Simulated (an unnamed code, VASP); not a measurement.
**AlRu in two plane-wave programs**

Aim: how closely do two programs agree when they are given the same cell, functional and k mesh? The structure shown is the end of the unnamed-code relaxation below.

Program: the unnamed code. Level of theory: plane waves, with VASP 6.6.1 beside it; PBEsol. Results are calculated unless marked as measured.

### Step 1. The starting structure

The structure is tetragonal, space group P4/mmm (No. 123). The conventional cell has a = 2.887 Å, b = 2.887 Å, c = 3.070 Å, α = 90.00°, β = 90.00°, γ = 90.00°. Al has 8 Ru at 2.55 Å nearest. Ru has 8 Al at 2.55 Å nearest. Farther neighbours are not listed.

### Step 2. The unnamed code: relaxation, PBEsol

The unnamed code runs on its PAW soft_1 files.

This run makes the geometry at which the two programs are then compared.

Contents of input.yaml:

```yaml
crystal:
  lattice:
    - [2.8867262543, 0.0, 0.0]
    - [0.0, 2.8867262543, 0.0]
    - [0.0, 0.0, 3.0366724801]
  atoms:
    - { symbol: Al, position: [0.0, 0.0, 0.0] }
    - { symbol: Ru, position: [0.5, 0.5, 0.5] }
kpoints:
  mp_grid: { grid: [16, 16, 16] }
hamiltonian:
  xc: pbesol
  pseudopotentials: { kind: paw, paw: { folder: soft_1 }, xc_functional: pbe }
scf:
  occupations: { method: methfessel_paxton, width: 0.2 }
output:
  forces: true
  stress: true
  eigenvalues: true
relax:
  adjacent_minimum: "off"
  f_tol: 0.001
  max_steps: 60
  cell: { stress_tol: 0.01, fix: [a, b, gamma] }
```

Run with:

```sh
$ dft run input.yaml --threads 4 --pin off --max-ram 10240MiB --backend cpu --events-out ev --progress --plain --runs-dir out
```

Numbers of over 12 decimals in the logs are rounded to 6 here.

The log of the run:

```text
Engine: dft, aarch64-unknown-linux-gnu
Pseudopotentials: kind: paw
Pseudopotential: Al, paw, valence charge 3, recommended cutoff 420 eV (normal), soft_1/Al.paw
Pseudopotential: Ru, paw, valence charge 16, recommended cutoff 420 eV (normal), soft_1/Ru.paw
Functional definition: PBEsol
  exchange = pbesol_x
  correlation = pbesol_c
Crystal: 2 atoms, lattice volume = 25.305 Å³
Basis set: ecut = 420 eV, 471 PW (Γ), exchange–correlation on 40×40×48 points (8 copies of the dense FFT grid, shifted against one another)
Bands: 14, of which v1, the nominal top of the filled ones, is band 10 counted from 1 (9 counted from 0)
Symmetry: 16 space group operations
Space group: P4/mmm (ITA 123), of the structure as read, at distance tolerance 2.9e-5 Å
k-points: 405 of 4096
Non-local potential: Al, projectors of the file, l = 0: 2, l = 1: 2, l = 2: 1
Non-local potential: Ru, projectors of the file, l = 0: 3, l = 1: 2, l = 2: 2, l = 3: 1
PAW form: soft (Blöchl's): semilocal exchange-correlation on the pseudo side does not see the compensation charge
PAW frozen core: Al, regenerated for the run's functional, and the local potential with it (the file was generated under x = pbe(κ = 0.804, μ = 0.219515), c = pbe(β = 0.066725))
PAW frozen core: Ru, regenerated for the run's functional, and the local potential with it (the file was generated under x = pbe(κ = 0.804, μ = 0.219515), c = pbe(β = 0.066725))
PAW one-centre angular grid: Al, 110 points (default); XC on 64 Gauss nodes
PAW one-centre angular grid: Ru, 590 points (default); XC on 64 Gauss nodes
Initial density: superposition of atomic densities (chi_scale 0.1, normalization cell, long waves kept (reshape's long-wave potential 0.00 eV rms))
Initial wavefunctions: pseudopotential atomic-orbital guess
Functional: x = pbesol(κ = 0.804, μ = 0.123457), c = pbesol(β = 0.046)
SCF iter   1: F=—  HF=-6343.322031 eV  |F-HF|=—  |Δ(HF+E_count)|=         —  Δρ=1.18e-1  dr2=4.12e0  ethr=3.10e-3  ⟨swp⟩=4.9  Hψ=27482  notcnv=0
preconditioner: auto → none  [metal: Δε(μ)=0.005 eV  Ē_g=9.225 eV  σ=0.200 eV  W_gap=0.02  n_scr=6 (ndim 8)  ℏωp=24.5 eV  f_vac=0.000  D(μ)=1.35/eV (n_scr^D=18)  sad-step TF]
SCF iter   2: F=—  HF=-6342.659132 eV  |F-HF|=—  |Δ(HF+E_count)|=   6.63e-1  S|Δr|=    0.00e0  Δρ=7.04e-2  dr2=1.52e0  ethr=3.10e-3  ⟨swp⟩=2.9  Hψ=13140  notcnv=0  defer=35
SCF iter   3: F=—  HF=-6342.293025 eV  |F-HF|=—  |Δ(HF+E_count)|=   3.66e-1  S|Δr|=    0.00e0  Δρ=3.93e-3  dr2=3.77e-3  ethr=3.10e-3  ⟨swp⟩=2.1  Hψ=9468  notcnv=0  defer=35
SCF iter   4: F=—  HF=-6342.292784 eV  |F-HF|=—  |Δ(HF+E_count)|=   2.41e-4  S|Δr|=    0.00e0  Δρ=5.32e-4  dr2=3.28e-5  ethr=1.99e-5  ⟨swp⟩=1.2  Hψ=9182  notcnv=0  defer=35
SCF iter   5: F=—  HF=-6342.292826 eV  |F-HF|=—  |Δ(HF+E_count)|=   4.22e-5  S|Δr|=    0.00e0  Δρ=2.44e-4  dr2=1.23e-5  ethr=1.72e-7  ⟨swp⟩=2.0  Hψ=9430  notcnv=0  defer=35
SCF iter   6: F=-6342.292821 eV  HF=-6342.292821 eV  |F-HF|=1.41e-8  |Δ(HF+E_count)|=   4.54e-6  S|Δr|=    0.00e0  Δρ=3.33e-5  dr2=8.47e-8  ethr=5.26e-10  ⟨swp⟩=4.4  Hψ=30052  notcnv=0
SCF 1 converged in 6 iterations: F = -6342.292821 eV  dr2 = 8.47e-8
  greatest PAW one-centre occupation: 1.000 electrons in one spin orbital (limit 2), on the Ru atom at site 1 (counted from 0), in its partial waves of l = 0
relax step   1: F+E_penalty+E_count = -6342.29282134 eV  Δ(F+E_penalty+E_count) = +0.000e0 eV  max|allowed force component| = 1.829e-28 eV/Å  Δτ_max = 0.0000 Å  P = +10.075 GPa  Ω = 25.305 Å³  fix = [a, b, gamma]  reactions: a +13.237, b +13.237 GPa  (6 SCF iters, dr2 threshold 1.00e-7 eV, accepted)
[...]
relax step   2: F+E_penalty+E_count = -6342.29580469 eV  Δ(F+E_penalty+E_count) = -2.983e-3 eV  max|allowed force component| = 1.612e-29 eV/Å  Δτ_max = 0.0000 Å  P = +7.275 GPa  Ω = 25.597 Å³  energy of the carried Pulay correction = -2.442e-4 eV  fix = [a, b, gamma]  reactions: a +10.993, b +10.993 GPa  (4 SCF iters, dr2 threshold 2.00e-7 eV, accepted)
[...]
relax step   3: F+E_penalty+E_count = -6342.29582080 eV  Δ(F+E_penalty+E_count) = -1.611e-5 eV  max|allowed force component| = 7.963e-30 eV/Å  Δτ_max = 0.0000 Å  P = +7.386 GPa  Ω = 25.585 Å³  energy of the carried Pulay correction = -2.343e-4 eV  fix = [a, b, gamma]  reactions: a +11.082, b +11.082 GPa  (3 SCF iters, dr2 threshold 6.40e-8 eV, accepted)
[...]
relax step   4: F+E_penalty+E_count = -6342.29606919 eV  Δ(F+E_penalty+E_count) = -2.484e-4 eV  max|allowed force component| = 4.782e-30 eV/Å  Δτ_max = 0.0000 Å  P = +7.390 GPa  Ω = 25.585 Å³  fix = [a, b, gamma]  reactions: a +11.083, b +11.083 GPa  stress off target by 3.77e-3 GPa on what of the cell is left free  SCF on the basis re-selected at this cell (its energy is not comparable with the rows above)  (5 SCF iters)
basis re-selected at this cell: Δ(F+E_penalty+E_count) = -2.484e-4 eV, ΔP = +0.004 GPa vs the last step (what re-selecting the basis moved, of the pressure what is left beyond the Pulay correction that the steps carried, after the strain that the cell walked since its last selection, with what the two solves' SCF thresholds leave and, on support functions, any second-order correction that the steps lacked; it is no m [...]
SCF converged after 5 iterations
Stability not checked: this state was not tested for a lower state beside it, because cold or Methfessel-Paxton smearing, or corrected tetrahedra, fill the levels in a way that the test cannot read (fill_not_monotonic; see scf.lower_state_search)
Free energy (F): -6342.296069 eV
Harris-Foulkes:  -6342.296069 eV  (|F-HF|=2.73e-12)
Internal energy: -6342.294924 eV  (E = F + TS)
E sigma→0 (E₀):  -6342.295783 eV
Entropy (-TS):   -0.001145 eV (-0.573 meV/atom)
Fermi energy:    16.813858 eV
--- Per-component energies (eV) ---
  E_band       = -108.365510
  E_kinetic    = 490.521741
  E_local      = -1772.231545  (includes V_loc(G=0)·N_el)
  E_nonlocal   = 427.799168
  E_hartree    = 643.065621
  E_xc         = -209.197941
  E_vxc        = -247.362239  (∫ρ·V_xc dr)
  E_paw        = -3898.832089  (= ΣΔE_a)
  E_vpaw       = -293.224549  (= ΣTr[D̂ρ^β])
  E_aug_tail   = 0.000663  (compensation charges beyond the density's cutoff)
  E_ewald      = -2023.692977
  E_core_change = 0.272436  (= ΣΔE_core)
  E_smearing   = -0.001145  (= −TS)
  E_closure    = 0.000000  (closes the sum)
  Σ components = -6342.296069   (vs F -6342.296069, Δ=0.00e0)
--- Forces (eV/Å), atoms counted from 1 ---
  atom   1  Al    -0.00000000     0.00000000     0.00000000
  atom   2  Ru     0.00000000    -0.00000000     0.00000000
  max |Σ_I F_I| component: 9.37e-30 eV/Å
--- Stress (GPa, compression-positive) ---
       11.082564      -0.000000      -0.000000
       -0.000000      11.082564      -0.000000
       -0.000000      -0.000000       0.003774
  P = ⅓ Tr σ = 7.3896 GPa (73.896 kbar)
--- Band table (eV; the first three rows and the last of 405) ---
  k-point 0: bands = [... 6 lower, 12.9442, 16.8789, 16.8789, 17.2706, 21.8291, 23.7212, 23.7212, 27.8362]
  k-point 1: bands = [... 6 lower, 12.9670, 16.8026, 16.8026, 17.2778, 21.5418, 23.8606, 23.8606, 27.6456]
  k-point 2: bands = [... 6 lower, 13.0332, 16.5977, 16.5977, 17.2983, 20.8527, 24.2537, 24.2537, 27.1462]
  k-point 404: bands = [... 6 lower, 11.9410, 18.2790, 18.7870, 19.6794, 20.7247, 21.1418, 21.1418, 25.4465]
--- Relaxed structure (3 steps of the walk, 3 accepted, 1 SCFs on fresh bases) ---
  F+E_penalty+E_count = -6342.29606919 eV   max|allowed force component| = 4.782e-30 eV/Å   (the final SCF, on the basis selected at the relaxed cell)
  cell:  # Å, volume = 25.5852 Å³
    - [2.8867262543, 0, 0]
    - [0, 2.8867262543, 0]
    - [0, 0, 3.070277]
  atoms:
    - { symbol: Al, position: [0, 0, 0] }
    - { symbol: Ru, position: [0.5, 0.5, 0.500000] }
```

Run time: 8.5 s. Hardware: 4 threads of Arm Neoverse V1, shared host; peak memory 0.44 GiB.

The column dr2 measures how far the density is from self-consistency, as an energy; F and HF (Harris–Foulkes) agree once it is small.

### Step 3. VASP: single point, PBEsol, pair 1

The same cell, functional, mesh and smearing now go to VASP, with its own data sets.

Lines of VASP's logs that name or quote its potential files are left out.

Contents of INCAR:

```
SYSTEM = AlRu
PREC = Accurate
ENCUT = 500
EDIFF = 1E-06
NELM = 120
ISMEAR = 1
SIGMA = 0.2
LREAL = .FALSE.
ALGO = Normal
GGA = PS
NBANDS = 14
LASPH = .TRUE.
LORBIT = 11
LWAVE = .FALSE.
LCHARG = .FALSE.
ISIF = 2
GGA_COMPAT = .FALSE.
KPAR = 2
```

Contents of POSCAR:

```
AlRu
1.0
    2.8867262543      0.0000000000      0.0000000000
    0.0000000000      2.8867262543      0.0000000000
    0.0000000000      0.0000000000      3.0702767877
Al Ru
1 1
Direct
    0.0000000000      0.0000000000      0.0000000000
    0.5000000000      0.5000000000      0.5000000000
```

Contents of KPOINTS:

```
Automatic mesh
0
Gamma
16 16 16
0 0 0
```

The projector-augmented-wave data sets are Al and Ru_pv (PBE family, release 64).

Run with:

```sh
$ mpirun -np 2 vasp_std
```

The log of the run:

```text
[banner, memory and clock lines left out]
running    2 mpi-ranks, on    1 nodes
 distrk:  each k-point on    1 cores,    2 groups
 distr:  one band on    1 cores,    1 groups

 POSCAR found type information on POSCAR AlRu
 POSCAR found :  2 types and       2 ions
|                                                                             |
|               ----> ADVICE to this user running VASP <----                  |
|                                                                             |
|     You enforced a specific xc type in the INCAR file but a different       |
|     [... a line on the potential file left out ...]
|     I HOPE YOU KNOW WHAT YOU ARE DOING!                                     |
|                                                                             |

 LDA part: xc-table for (Slater+PW92), standard interpolation
 POSCAR, INCAR and KPOINTS ok, starting setup
 FFT: planning ... GRIDC
 FFT: planning ... GRID_SOFT
 FFT: planning ... GRID
 WAVECAR not read
 entering main loop
       N       E                     dE             d eps       ncg     rms          rms(c)
DAV:   1     0.111884053848E+03    0.11188E+03   -0.92513E+03 11612   0.110E+03
DAV:   2    -0.144032754017E+02   -0.12629E+03   -0.12061E+03 12630   0.316E+02
DAV:   3    -0.162482787548E+02   -0.18450E+01   -0.18351E+01 13806   0.406E+01
DAV:   4    -0.162634924624E+02   -0.15214E-01   -0.15211E-01 14428   0.370E+00
DAV:   5    -0.162637799857E+02   -0.28752E-03   -0.28751E-03 14376   0.443E-01    0.146E+01
DAV:   6    -0.155538420288E+02    0.70994E+00   -0.29720E+00 11892   0.200E+01    0.253E+00
DAV:   7    -0.154821203297E+02    0.71722E-01   -0.22312E-01 12078   0.556E+00    0.235E+00
DAV:   8    -0.154634393246E+02    0.18681E-01   -0.19964E-02 14670   0.114E+00    0.225E-01
DAV:   9    -0.154632378416E+02    0.20148E-03   -0.66812E-04 13994   0.162E-01    0.147E-01
DAV:  10    -0.154632278640E+02    0.99777E-05   -0.38035E-05 14192   0.676E-02    0.146E-02
DAV:  11    -0.154632257970E+02    0.20670E-05   -0.59420E-06 14064   0.269E-02    0.917E-03
DAV:  12    -0.154632256098E+02    0.18719E-06   -0.16134E-07 10218   0.442E-03
   1 F= -.15463226E+02 E0= -.15462845E+02  d E =-.114333E-02
```

Hardware: 2 MPI ranks of AMD EPYC 7R43 (Zen 3), shared host.

From OUTCAR (step 3):

```text
ion  position               nearest neighbor table
   1  0.000  0.000  0.000-   2 2.55   2 2.55   2 2.55   2 2.55   2 2.55   2 2.55   2 2.55   2 2.55

  LATTYP: Found a simple tetragonal cell.
 ALAT       =     2.8867262543
 C/A-ratio  =     1.0635843226

 Subroutine GETGRP returns: Found 16 space group operations
 (whereof 16 operations were pure point group operations)

The static configuration has the point symmetry D_4h.

 Found    405 irreducible k-points:

   k-points           NKPTS =    405   k-points in BZ     NKDIM =    405   number of bands    NBANDS=     14

   dimension x,y,z NGX =    24 NGY =   24 NGZ =   24
   dimension x,y,z NGXF=    48 NGYF=   48 NGZF=   48

   ENCUT  =  500.0 eV  36.75 Ry    6.06 a.u.   5.26  5.26  5.60*2*pi/ulx,y,z

   NELECT =      17.0000    total number of electrons

 k-points in reciprocal lattice and weights: Automatic mesh
   0.00000000  0.00000000  0.00000000       0.000
   0.06250000  0.00000000  0.00000000       0.001
   0.12500000  0.00000000  0.00000000       0.001
   0.18750000  0.00000000  0.00000000       0.001
   0.25000000  0.00000000  0.00000000       0.001
   0.31250000  0.00000000  0.00000000       0.001
   0.37500000  0.00000000  0.00000000       0.001
   0.43750000  0.00000000  0.00000000       0.001
   0.50000000  0.00000000  0.00000000       0.000
[...]
0.50000000  0.43750000  0.50000000       0.001
   0.50000000  0.50000000  0.50000000       0.000

 average (electrostatic) potential at core
       1 -67.5454       2 -67.3684

 E-fermi :  11.2866

 k-point     1 :       0.0000    0.0000    0.0000
  band No.  band energies     occupation
    ...
      2     -30.4363      2.00000
      3     -30.4363      2.00000
      4       1.2932      2.00000
      5       7.3728      2.00000
      6       7.4169      2.00000
      7      11.3522      0.47650
      8      11.3522      0.47650
      9      11.7442     -0.00567
     10      16.3064      0.00000
     11      18.2027      0.00000
    ...

 k-point     2 :       0.0625    0.0000    0.0000
  band No.  band energies     occupation
    ...
      3     -30.4353      2.00000
      4       1.3744      2.00000
      5       7.4084      2.00000
      6       7.4535      2.00000
      7      11.2143      1.57015
      8      11.3640      0.39643
      9      11.6410     -0.03109
     10      16.4976      0.00000
     11      17.7493      0.00000
     12      18.3570      0.00000
    ...

 k-point     3 :       0.1250    0.0000    0.0000
  band No.  band energies     occupation
    ...
      3     -30.4325      2.00000
      4       1.6146      2.00000
      5       7.5038      2.00000
      6       7.5547      2.00000
      7      10.8640      2.01091
      8      11.3676      0.37281
      9      11.3977      0.20190
     10      16.7707      0.00000
     11      17.0081      0.00000
     12      18.7846      0.00000
    ...

  Total        1.7958066      1.7958066      0.0219715      0.0000000     -0.0000000      0.0000000
  in kB      112.4556867    112.4556867      1.3758804      0.0000000     -0.0000000      0.0000000
  external PRESSURE =      75.4290846 kB  Pullay stress =       0.0000000 kB

  energy-cutoff  :      500.00
  volume of cell :       25.59
      direct lattice vectors                 reciprocal lattice vectors
     2.886726254  0.000000000  0.000000000     0.346413173  0.000000000  0.000000000
     0.000000000  2.886726254  0.000000000     0.000000000  0.346413173  0.000000000
     0.000000000  0.000000000  3.070276788     0.000000000  0.000000000  0.325703534

 POSITION                                       TOTAL-FORCE (eV/Angst)
 -----------------------------------------------------------------------------------
      0.00000      0.00000      0.00000         0.000000      0.000000      0.000000
      1.44336      1.44336      1.53514         0.000000      0.000000      0.000000
 -----------------------------------------------------------------------------------
    total drift:                                0.000000     -0.000000     -0.000000

  FREE ENERGIE OF THE ION-ELECTRON SYSTEM (eV)
  ---------------------------------------------------
  free  energy   TOTEN  =       -15.4632256098 eV

  energy  without entropy=      -15.4620822821  energy(sigma->0) =      -15.46284450

 total charge
# of ion       s       p       d       tot
------------------------------------------
    1        0.397   0.440   0.000   0.837
    2        0.353   6.268   6.252  12.873
--------------------------------------------------
tot          0.750   6.708   6.252  13.711

[... 3 further parts left out ...]
```

The run ends at a pressure of 7.54 GPa.

### Step 4. Side by side

Known differences besides the potentials themselves: the data sets hold 19 valence electrons in the unnamed code (on its PAW soft_1 files) and 17 in VASP; the cutoff is 420 eV in the unnamed code and 500 eV in VASP; the unnamed code makes its cores anew for this functional, VASP keeps those of its PBE data sets; the unnamed code's pressure holds a Pulay correction, VASP's none. Total energies have different zeros and are not compared.

Compared:

```
      quantity  unnamed  VASP  difference
pressure (GPa)    7.39  7.54       -0.15
```

### Step 5. The unnamed code: relaxation, PBEsol

This run makes the geometry at which the two programs are then compared. The cell compared in this pair holds 26.72 Å³, against 25.59 Å³ for the pair before.

The structure compared here is the end of the unnamed-code relaxation.

input.yaml, the sections that differ from step 2:

```yaml
crystal:
  lattice:
    - [2.9958464907, -0.0099200215, -0.0099200215]
    - [-0.0099200215, 2.9958464907, -0.0099200215]
    - [-0.0099200215, -0.0099200215, 2.9958464907]
  atoms:
    - { symbol: Al, position: [0.0, 0.0, 0.0] }
    - { symbol: Ru, position: [0.5, 0.5, 0.5] }
  conventional_axes: [[1, -1, 0], [0, 1, -1], [1, 1, 1]]
# kpoints, hamiltonian, scf, output, relax: as in step 2
```

Run with:

```sh
$ dft run input.yaml --threads 4 --pin off --max-ram 10240MiB --backend cpu --events-out ev --progress --plain --runs-dir out
```

The log of the run:

```text
[...]
Crystal: 2 atoms, lattice volume = 26.887 Å³
Basis set: ecut = 420 eV, 503 PW (Γ), exchange–correlation on 48×48×48 points (8 copies of the dense FFT grid, shifted against one another)
Bands: 14, of which v1, the nominal top of the filled ones, is band 10 counted from 1 (9 counted from 0)
Symmetry: 12 space group operations
[...]
k-points: 417 of 4096
[...]
k-point 416: bands = [... 6 lower, 11.3131, 17.5421, 17.5421, 18.5179, 19.9293, 19.9293, 20.2085, 24.4390]
--- Relaxed structure (3 steps of the walk, 3 accepted, 1 SCFs on fresh bases) ---
[...]
cell:  # Å, volume = 26.7229 Å³
    - [2.989786, -0.015981, -0.015981]
    - [-0.015981, 2.989786, -0.015981]
    - [-0.015981, -0.015981, 2.989786]
  atoms:
    - { symbol: Al, position: [0, 0, 0] }
    - { symbol: Ru, position: [0.500000, 0.500000, 0.5] }
[key lines of the parts left out:]
SCF converged after 5 iterations
Free energy (F): -6342.342346 eV
Fermi energy:    15.931018 eV
P = ⅓ Tr σ = -2.8826 GPa (-28.826 kbar)
```

It took 9.4 s on 4 threads of Arm Neoverse V1, shared host; peak memory 0.45 GiB.

(Continued in part 2 of 2.)

[Lines on the potential files, build, host, timing and source positions are cut from VASP's logs without a mark.]

[Logs are printed without paths, hosts, clocks, repeated set-up lines and the standing remarks that a program may print on its own settings, such as how far it seeks lower states.]

[Hosts, paths, dates, database ids (printed as entryN), source tags and the programs' standing remarks are cut or masked in the printed files.]

[VASP runs that did not converge can be left out without a line of their own.]
